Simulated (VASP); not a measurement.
# CaMgH2I2 (P4mm) in VASP: dielectric tensor with PBE

Aim: the dielectric tensor of CaMgH2I2 with PBE.

Program: VASP 6.6.1. These are calculated values, not measurements. Logs are shortened: lines on timing, memory, paths and dates and some standing lists are left out, and cuts for length are marked.

### Step 1. The cell of the first run

Symmetry: P4mm, No. 99, tetragonal system. Conventional cell: a = 3.862 Å, b = 3.862 Å, c = 9.834 Å, α = 90.00°, β = 90.00°, γ = 90.00°. Within 4.2 Å of I (site symmetry 4mm) lie 4 Ca at 3.20 Å and 4 H at 3.48 Å and 4 I at 3.86 Å and 1 Mg at 3.92 Å. I (site symmetry 4mm) has 4 Mg at 3.18 Å and 4 H at 3.28 Å and 4 I at 3.86 Å and 1 Ca at 3.87 Å within 4.2 Å. Within 3.0 Å of Ca (site symmetry 4mm) lie 4 H at 2.29 Å. Mg (site symmetry 4mm) has 4 H at 2.18 Å within 2.9 Å. H (site symmetry 2mm) has 2 Mg at 2.18 Å and 2 Ca at 2.29 Å and 4 H at 2.73 Å within 2.9 Å.

### Step 2. Dielectric tensor, PBE

Input file INCAR:

```
SYSTEM = CaMgH2I2
PREC = Accurate
ENCUT = 520
EDIFF = 1E-8
ISMEAR = 0
SIGMA = 0.01
LREAL = .FALSE.
LASPH = .TRUE.
NELM = 60
ALGO = Normal
ISIF = 2
LWAVE = .FALSE.
LCHARG = .FALSE.
GGA = PE
LEPSILON = .TRUE.
```

Input file KPOINTS:

```
Automatic mesh
0
G
  6 6 3
  0 0 0
```

Input file POSCAR:

```
CaMgH2I2
1.0
    3.8615580803      0.0000000000      0.0000000000
    0.0000000000      3.8615580803      0.0000000000
    0.0000000000      0.0000000000      9.8343432935
I Ca Mg H
2 1 1 2
Direct
    0.5000000000      0.0000000000      0.2870783628
    0.0000000000      0.5000000000      0.7230220233
    0.0000000000      0.5000000000      0.1168588413
    0.5000000000      0.0000000000      0.8887830498
    0.5000000000      0.5000000000     -0.0078711386
    0.0000000000      0.0000000000     -0.0078711386
```

Potentials or basis: VASP PAW PBE potentials, release 64 (I, Ca_sv, Mg, H).

Launch:

```bash
$ cat potpaw_PBE.64/I/POTCAR potpaw_PBE.64/Ca_sv/POTCAR potpaw_PBE.64/Mg/POTCAR potpaw_PBE.64/H/POTCAR > POTCAR
$ mpirun -np 1 vasp_std > vasp.out
```

OUTCAR:

```text
SYSTEM = CaMgH2I2
   PREC = Accurate
   ENCUT = 520
   EDIFF = 1E-8
   ISMEAR = 0
   LREAL = .FALSE.
   LASPH = .TRUE.
   NELM = 60
   ISIF = 2
   GGA = PE
   LEPSILON = .TRUE.

 ion  position               nearest neighbor table
   1  0.500  0.000  0.287-   3 3.20   3 3.20   3 3.20   3 3.20
   2  0.000  0.500  0.723-   4 3.18   4 3.18   4 3.18   4 3.18
   3  0.000  0.500  0.117-   1 3.20   1 3.20   1 3.20   1 3.20
   4  0.500  0.000  0.889-   5 2.18   6 2.18   5 2.18   6 2.18   2 3.18   2 3.18   2 3.18   2 3.18

   5  0.500  0.500  0.992-   4 2.18   4 2.18
   6  0.000  0.000  0.992-   4 2.18   4 2.18

  LATTYP: Found a simple tetragonal cell.
 ALAT       =     3.8615580803
 C/A-ratio  =     2.5467293484

  Lattice vectors:

 A1 = (   3.8615580803,   0.0000000000,   0.0000000000)
 A2 = (   0.0000000000,   3.8615580803,   0.0000000000)
 A3 = (   0.0000000000,   0.0000000000,   9.8343432935)

Analysis of symmetry for initial positions (statically):
=====================================================================
 Subroutine PRICEL returns:
 Original cell was already a primitive cell.

 Routine SETGRP: Setting up the symmetry group for a
 simple tetragonal supercell.

 Subroutine GETGRP returns: Found  8 space group operations
 (whereof  4 operations were pure point group operations)
 out of a pool of 16 trial point group operations.

The static configuration has the point symmetry C_2v.
 The point group associated with its full space group is C_4v.

Analysis of symmetry for dynamics (positions and initial velocities):
=====================================================================
 Subroutine PRICEL returns:
 Original cell was already a primitive cell.

 Routine SETGRP: Setting up the symmetry group for a
 simple tetragonal supercell.

 Subroutine GETGRP returns: Found  8 space group operations
 (whereof  4 operations were pure point group operations)
 out of a pool of 16 trial point group operations.

The dynamic configuration has the point symmetry C_2v.
 The point group associated with its full space group is C_4v.

 Subroutine INISYM returns: Found  8 space group operations
 (whereof  4 operations are pure point group operations),
 and found     1 'primitive' translations

----------------------------------------------------------------------------------------

                                     Primitive cell

  volume of cell :     146.6461

  direct lattice vectors                    reciprocal lattice vectors
     3.861558080  0.000000000  0.000000000     0.258962828  0.000000000  0.000000000
     0.000000000  3.861558080  0.000000000     0.000000000  0.258962828  0.000000000
     0.000000000  0.000000000  9.834343293     0.000000000  0.000000000  0.101684471

  length of vectors
     3.861558080  3.861558080  9.834343293     0.258962828  0.258962828  0.101684471

  position of ions in fractional coordinates (direct lattice)
     0.500000000  0.000000000  0.287078363
     0.000000000  0.500000000  0.723022023
     0.000000000  0.500000000  0.116858841
     0.500000000  0.000000000  0.888783050
     0.500000000  0.500000000  0.992128861
     0.000000000  0.000000000  0.992128861

  ion indices of the primitive-cell ions
   primitive index   ion index
                 1           1
                 2           2
                 3           3
                 4           4
                 5           5
                 6           6

----------------------------------------------------------------------------------------

 KPOINTS: Automatic mesh

Automatic generation of k-mesh.
 Grid dimensions read from file:
 generate k-points for:    6    6    3

[... 94 lines left out ...]
 NGX is ok and might be reduce to    30
   NGX = 15   NGY = 15   NGZ = 37

--------------------------------------- Ionic step        1  -------------------------------------------

 number of electron      28.0000002 magnetization

 E-fermi :   2.0816     XC(G=0):  -8.0846

 val. band max:        2.0104907382   @ k =   0.5000   0.0000   0.0000
 cond. band min:       2.8782304612   @ k =   0.5000   0.5000   0.0000
 fundamental gap:      0.8677397230
 Fermi energy:         2.0816313403

 k-point     1 :       0.0000    0.0000    0.0000
  band No.  band energies     occupation
      1     -37.8210      2.00000
      2     -18.9082      2.00000
      3     -18.7991      2.00000
      4     -18.7991      2.00000
      5     -10.1874      2.00000
      6      -9.9847      2.00000
[... 397 lines left out ...]
      5      -9.4076      2.00000
      6      -9.0947      2.00000
[... 10 lines left out ...]
     17       5.4612      0.00000
     18       7.4594      0.00000

  FORCE on cell =-STRESS in cart. coord.  units (eV):
  Direction    XX          YY          ZZ          XY          YZ          ZX
  --------------------------------------------------------------------------------------
  -------------------------------------------------------------------------------------
  Total       -0.0354008     -0.0354008     -0.0096520      0.0000000      0.0000000      0.0000000
  in kB       -0.3867701     -0.3867701     -0.1054531      0.0000000      0.0000000      0.0000000
  external PRESSURE =      -0.2929978 kB  Pullay stress =       0.0000000 kB

 VOLUME and BASIS-vectors are now :
 -----------------------------------------------------------------------------
  energy-cutoff  :      520.00
  volume of cell :      146.65
      direct lattice vectors                 reciprocal lattice vectors
     3.861558080  0.000000000  0.000000000     0.258962828  0.000000000  0.000000000
     0.000000000  3.861558080  0.000000000     0.000000000  0.258962828  0.000000000
     0.000000000  0.000000000  9.834343293     0.000000000  0.000000000  0.101684471

 POSITION                                       TOTAL-FORCE (eV/Angst)
 -----------------------------------------------------------------------------------
      1.93078      0.00000      2.82323         0.000000      0.000000      0.014835
      0.00000      1.93078      7.11045         0.000000      0.000000      0.001969
      0.00000      1.93078      1.14923         0.000000      0.000000     -0.014827
      1.93078      0.00000      8.74060         0.000000      0.000000      0.006156
      1.93078      1.93078      9.75694         0.000000      0.000000     -0.004066
      0.00000      0.00000      9.75694         0.000000      0.000000     -0.004066
 -----------------------------------------------------------------------------------
    total drift:                                0.000000      0.000000     -0.000324

  FREE ENERGIE OF THE ION-ELECTRON SYSTEM (eV)
  ---------------------------------------------------
  free  energy   TOTEN  =       -17.9105509852 eV

  energy  without entropy=      -17.9105509852  energy(sigma->0) =      -17.91055099

 HEAD OF MICROSCOPIC STATIC DIELECTRIC TENSOR (INDEPENDENT PARTICLE, excluding Hartree and local field effects)
 ------------------------------------------------------
           5.079852     0.000000     0.000000
           0.000000     5.079852     0.000000
           0.000000     0.000000     4.595101
 ------------------------------------------------------

 Free energy of the ion-electron system (eV)
  ---------------------------------------------------
  ---------------------------------------------------
  free energy    TOTEN  =        -1.67115375 eV

  energy without entropy =       -1.67115375

------------------------ aborting loop because EDIFF is reached ----------------------------------------

--------------------------------------- Ionic step        2  -------------------------------------------

------------------------ aborting loop because EDIFF is reached ----------------------------------------

--------------------------------------- Ionic step        3  -------------------------------------------

 Free energy of the ion-electron system (eV)
  ---------------------------------------------------
  ---------------------------------------------------
  free energy    TOTEN  =        -1.16176395 eV

  energy without entropy =       -1.16176395

------------------------ aborting loop because EDIFF is reached ----------------------------------------

 PIEZOELECTRIC TENSOR FIELD DIRECTION 3  (e Angst)
 -----------------------------------------------------------------------------
     0.05349  0.00000  0.00000           ( -0.00571  0.00000  0.00000)
     0.00000  0.05349  0.00000           (  0.00000 -0.00571  0.00000)
     0.00000  0.00000  0.04438           (  0.00000  0.00000 -0.00812)

 PIEZOELECTRIC TENSOR FIELD DIRECTION 3  (C/m^2)
 -----------------------------------------------------------------------------
     0.00584  0.00000  0.00000
     0.00000  0.00584  0.00000
     0.00000  0.00000  0.00485

 MACROSCOPIC STATIC DIELECTRIC TENSOR (including local field effects in DFT)
 ------------------------------------------------------
           4.682929     0.000000     0.000000
           0.000000     4.682929     0.000000
           0.000000     0.000000     3.536309
 ------------------------------------------------------

 PIEZOELECTRIC TENSOR (including local field effects)  for field in x, y, z        (e  Angst)
          XX          YY          ZZ          XY          YZ          ZX
  --------------------------------------------------------------------------------
  x     0.00000     0.00000     0.00000     0.00000     0.00000    -0.06950
  y     0.00000     0.00000     0.00000     0.00000    -0.06950     0.00000
  z     0.05349     0.05349     0.04438     0.00000     0.00000     0.00000

 PIEZOELECTRIC TENSOR (including local field effects)  for field in x, y, z        (C/m^2)
          XX          YY          ZZ          XY          YZ          ZX
  --------------------------------------------------------------------------------
  x     0.00000     0.00000     0.00000     0.00000     0.00000    -0.00759
  y     0.00000     0.00000     0.00000     0.00000    -0.00759     0.00000
  z     0.00584     0.00584     0.00485     0.00000     0.00000     0.00000

 BORN EFFECTIVE CHARGES (including local field effects) (in |e|, cummulative output)
 ---------------------------------------------------------------------------------
 ion    1
    1    -1.30483     0.00000     0.00000
    2     0.00000    -1.30483     0.00000
    3     0.00000     0.00000    -0.62046
 ion    2
    1    -1.58187     0.00000     0.00000
    2     0.00000    -1.58187     0.00000
    3     0.00000     0.00000    -0.81046
 ion    3
    1     2.11646     0.00000     0.00000
    2     0.00000     2.11646     0.00000
    3     0.00000     0.00000     1.34697
 ion    4
    1     2.74957     0.00000     0.00000
    2     0.00000     2.74957     0.00000
    3     0.00000     0.00000     1.43543
 ion    5
    1    -1.03047     0.00000     0.00000
    2     0.00000    -0.94886     0.00000
    3     0.00000     0.00000    -0.67574
 ion    6
    1    -0.94886     0.00000     0.00000
    2     0.00000    -1.03047     0.00000
    3     0.00000     0.00000    -0.67574
```

It took 19 min on 1 thread of Intel Xeon Platinum 8259CL at 2.50GHz (Skylake/Cascade Lake), shared host; peak memory 0.49 GiB.

What came out:

| Quantity | Value |
| --- | --- |
| Band gap on the k mesh | 0.87 eV (least direct gap 2.13 eV) |
| Electronic dielectric tensor (diagonal) | 4.68, 4.68, 3.54 |
| Born charges (mean of the diagonal) | I -1.08, -1.32; Ca +1.86; Mg +2.31; H -0.89 e |

Electronic dielectric tensor:
```
4.68 0.00 0.00
0.00 4.68 0.00
0.00 0.00 3.54
```

Born effective charge tensors (e):
atom 1, I
```
-1.30  0.00  0.00
 0.00 -1.30  0.00
 0.00  0.00 -0.62
```
atom 2, I
```
-1.58  0.00  0.00
 0.00 -1.58  0.00
 0.00  0.00 -0.81
```
atom 3, Ca
```
2.12 0.00 0.00
0.00 2.12 0.00
0.00 0.00 1.35
```
atom 4, Mg
```
2.75 0.00 0.00
0.00 2.75 0.00
0.00 0.00 1.44
```
atom 5, H
```
-1.03  0.00  0.00
 0.00 -0.95  0.00
 0.00  0.00 -0.68
```
atom 6, H
```
-0.95  0.00  0.00
 0.00 -1.03  0.00
 0.00  0.00 -0.68
```

Caveat: spin-orbit coupling is left out, which moves the levels of the heavy elements.
